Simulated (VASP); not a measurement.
# SrAlSi in VASP: reference runs

Aim: a first look at SrAlSi with PBE, on the cell as given.

Program: VASP 6.6.1. These are calculated values, not measurements. Logs are shortened: lines on timing, memory, paths and dates and some standing lists are left out, and cuts for length are marked.

## (1) The cell of the first run

The cell holds a slab with vacuum, 9 atoms: a = 4.250 Å, b = 4.779 Å, c = 24.814 Å, α = 90.00°, β = 90.00°, γ = 90.00°.

## (2) Single point, PBE (the (1 0 0) slab of SrAlSi, cut from the database cell, not relaxed)

Contents of INCAR:

```
SYSTEM = SrAlSi
ALGO     = Normal         ! electronic algorithm
DIPOL    = 0.5 0.5 0.500
EDIFF    = 1E-7           ! SCF threshold, eV
ENCUT    = 520            ! plane-wave cutoff, eV
GGA      = PE             ! functional
IDIPOL   = 3            
ISIF     = 2              ! what is computed and relaxed
ISMEAR   = -1             ! smearing method
LASPH    = .True.         ! aspherical terms in the spheres
LCHARG   = .False.        ! write CHGCAR
LDIPOL   = .True.       
LREAL    = .False.        ! projectors in reciprocal space
LWAVE    = .False.        ! write WAVECAR
NBANDS   = 36             ! bands
NELM     = 80             ! most SCF steps
PREC     = Accurate       ! precision mode
SIGMA    = 0.05           ! smearing width, eV
```

Contents of KPOINTS:

```
k-points
0
Gamma
  6 6 1
  0 0 0
```

Contents of POSCAR:

```
SrAlSi
1.0
    4.2497802178      0.0000000000      0.0000000000
    0.0000000000      4.7794960900      0.0000000000
    0.0000000000      0.0000000000     24.8144469864
Al Sr Si
3 3 3
Direct
    0.0000000050      0.5000000000      0.3022432861
    0.5000000050      0.5000000000      0.4505608219
    0.0000000050      0.5000000000      0.5988783577
    0.5000000000      0.0000000000      0.3516824642
    0.0000000000      0.0000000000      0.5000000000
    0.5000000000      0.0000000000      0.6483175358
    0.9999999950      0.5000000000      0.4011216423
    0.4999999950      0.5000000000      0.5494391781
    0.9999999950      0.5000000000      0.6977567139
```

Potentials or basis: VASP PAW PBE potentials, release 64 (Al, Sr_sv, Si).

On the command line:

```
$ cat potpaw_PBE.64/Al/POTCAR potpaw_PBE.64/Sr_sv/POTCAR potpaw_PBE.64/Si/POTCAR > POTCAR
$ mpirun -np 1 vasp_std > vasp.out
```

OUTCAR:

```text
SYSTEM = SrAlSi
   EDIFF = 1E-7
   ENCUT = 520
   GGA = PE
   ISIF = 2
   ISMEAR = -1
   LASPH = .True.
   LREAL = .False.
   NELM = 80
   PREC = Accurate

 ion  position               nearest neighbor table
   1  0.000  0.500  0.302-   7 2.45   4 3.43   4 3.43   4 3.43   4 3.43
   2  0.500  0.500  0.451-   8 2.45   7 2.45   7 2.45   5 3.43   5 3.43   5 3.43   5 3.43   4 3.43
                             4 3.43
   3  0.000  0.500  0.599-   9 2.45   8 2.45   8 2.45   6 3.43   6 3.43   6 3.43   6 3.43   5 3.43
                             5 3.43
   4  0.500  0.000  0.352-   7 3.43   7 3.43   1 3.43   1 3.43   7 3.43   7 3.43   1 3.43   1 3.43
                             2 3.43   2 3.43   5 4.25   5 4.25
   5  0.000  0.000  0.500-   2 3.43   8 3.43   2 3.43   8 3.43   2 3.43   2 3.43   8 3.43   8 3.43
                             7 3.43   3 3.43   7 3.43   3 3.43   4 4.25   6 4.25   4 4.25   6 4.25
   6  0.500  0.000  0.648-   3 3.43   3 3.43   9 3.43   9 3.43   3 3.43   3 3.43   9 3.43   9 3.43
                             8 3.43   8 3.43   5 4.25   5 4.25
   7  1.000  0.500  0.401-   1 2.45   2 2.45   2 2.45   4 3.43   4 3.43   4 3.43   4 3.43   5 3.43
                             5 3.43
   8  0.500  0.500  0.549-   2 2.45   3 2.45   3 2.45   5 3.43   5 3.43   5 3.43   5 3.43   6 3.43
                             6 3.43
   9  1.000  0.500  0.698-   3 2.45   6 3.43   6 3.43   6 3.43   6 3.43

  LATTYP: Found a simple orthorhombic cell.
 ALAT       =     4.2497802178
 B/A-ratio  =     1.1246454746
 C/A-ratio  =     5.8389953632

  Lattice vectors:

 A1 = (   4.2497802178,   0.0000000000,   0.0000000000)
 A2 = (   0.0000000000,   4.7794960900,   0.0000000000)
 A3 = (   0.0000000000,   0.0000000000,  24.8144469864)

Analysis of symmetry for initial positions (statically):
=====================================================================
 Subroutine PRICEL returns:
 Original cell was already a primitive cell.

 Routine SETGRP: Setting up the symmetry group for a
 simple orthorhombic supercell.

 Subroutine GETGRP returns: Found  4 space group operations
 (whereof  4 operations were pure point group operations)
 out of a pool of  8 trial point group operations.

The static configuration has the point symmetry C_2v.

Analysis of symmetry for dynamics (positions and initial velocities):
=====================================================================
 Subroutine PRICEL returns:
 Original cell was already a primitive cell.

 Routine SETGRP: Setting up the symmetry group for a
 simple orthorhombic supercell.

 Subroutine GETGRP returns: Found  4 space group operations
 (whereof  4 operations were pure point group operations)
 out of a pool of  8 trial point group operations.

The dynamic configuration has the point symmetry C_2v.

 Subroutine INISYM returns: Found  4 space group operations
[... 123 lines left out ...]
  volume/ion in A,a.u.               =      56.00       377.93
  Fermi-wavevector in a.u.,A,eV,Ry     =   0.762864  1.441604  7.918068  0.581962
  Thomas-Fermi vector in A             =   1.862419
   LORBIT       =      0    0 simple, 1 ext, 2 COOP (PROOUT), +10 PAW based schemes
   GGA     = PE    functional components
   LHFCALC =     F    Hartree Fock is set to
   AEXX    =    0.0000 exact exchange contribution
   IVDW    =     0    specifies the selected vdW correction
   LEPSILON=     F    determine dielectric tensor
   LRPA    =     F    only Hartree local field effects (RPA)
 non-spin polarized calculation
  energy-cutoff  :      520.00
  volume of cell :      504.03
 maximum number of plane-waves:     13620
 NGX is ok and might be reduce to    32
   NGX = 15   NGY = 17   NGZ = 93

 dipolmoment           0.000000      0.000000     -0.084616 electrons x Angstroem

 number of electron      50.9999999 magnetization

 dipolmoment           0.000000      0.000000      0.044273 electrons x Angstroem

 Free energy of the ion-electron system (eV)
  ---------------------------------------------------
  ext. energy  EPLUGINS =         0.00000000
  ---------------------------------------------------
  free energy    TOTEN  =       -32.68454997 eV

  energy without entropy =      -32.64230073  energy(sigma->0) =      -32.66342535

 E-fermi :  -0.5108     XC(G=0):  -4.8405

 val. band max:       -0.5255711377   @ k =   0.0000   0.1667   0.0000
 cond. band min:      -0.5081918950   @ k =   0.5000   0.3333   0.0000
 fundamental gap:      0.0173792427
 Fermi energy:        -0.5108455671

 k-point     1 :       0.0000    0.0000    0.0000
  band No.  band energies     occupation
      1     -36.1647      2.00000
      2     -35.9494      2.00000
      3     -35.9079      2.00000
      4     -18.2456      2.00000
      5     -18.1821      2.00000
      6     -18.1244      2.00000
[... 613 lines left out ...]
     35       3.6350      0.00000
     36       3.6443      0.00000

------------------------ aborting loop because EDIFF is reached ----------------------------------------

 vacuum level on the upper side and lower side of the slab       (xc-potential included)         0.148        -0.280

  FORCE on cell =-STRESS in cart. coord.  units (eV):
  Direction    XX          YY          ZZ          XY          YZ          ZX
  --------------------------------------------------------------------------------------
  -------------------------------------------------------------------------------------
  Total       -2.1993761     -2.0589641      4.4178245      0.0000000      0.0000000      0.0000000
  in kB       -6.9912833     -6.5449478     14.0431927      0.0000000      0.0000000      0.0000000
  external PRESSURE =       0.1689872 kB  Pullay stress =       0.0000000 kB

 VOLUME and BASIS-vectors are now :
 -----------------------------------------------------------------------------
  energy-cutoff  :      520.00
  volume of cell :      504.03
      direct lattice vectors                 reciprocal lattice vectors
     4.249780218  0.000000000  0.000000000     0.235306286  0.000000000  0.000000000
     0.000000000  4.779496090  0.000000000     0.000000000  0.209227078  0.000000000
     0.000000000  0.000000000 24.814446986     0.000000000  0.000000000  0.040299105

 POSITION                                       TOTAL-FORCE (eV/Angst)
 -----------------------------------------------------------------------------------
      0.00000      2.38975      7.50000         0.000000      0.000000     -0.434051
      2.12489      2.38975     11.18042         0.000000      0.000000      0.255447
      0.00000      2.38975     14.86084         0.000000      0.000000      0.536582
      2.12489      0.00000      8.72681         0.000000      0.000000     -0.345573
      0.00000      0.00000     12.40722         0.000000      0.000000     -0.038675
      2.12489      0.00000     16.08764         0.000000      0.000000      0.722739
      4.24978      2.38975      9.95361         0.000000      0.000000      0.079891
      2.12489      2.38975     13.63403         0.000000      0.000000     -0.373744
      4.24978      2.38975     17.31445         0.000000      0.000000     -0.402615
 -----------------------------------------------------------------------------------
    total drift:                                0.000005      0.000000      0.000048

  FREE ENERGIE OF THE ION-ELECTRON SYSTEM (eV)
  ---------------------------------------------------
  free  energy   TOTEN  =       -32.6845499679 eV

  energy  without entropy=      -32.6423007282  energy(sigma->0) =      -32.66342535

 vacuum level on the upper side and lower side of the slab         4.338         3.904
```

It took 6.9 min on 1 thread of Intel Xeon Platinum 8488C (Sapphire Rapids), shared host; peak memory 0.63 GiB.

What came out:

| Property | Result |
| --- | --- |
| Free energy | -32.6845 eV |
| Largest force | 0.723 eV/Å |
| Band gap on the k mesh | none (metal or under the smearing width) |

Forces on the atoms (eV/Å):
```
Al   0.000  0.000 -0.434
Al   0.000  0.000  0.255
Al   0.000  0.000  0.537
Sr   0.000  0.000 -0.346
Sr   0.000  0.000 -0.039
Sr   0.000  0.000  0.723
Si   0.000  0.000  0.080
Si   0.000  0.000 -0.374
Si   0.000  0.000 -0.403
```
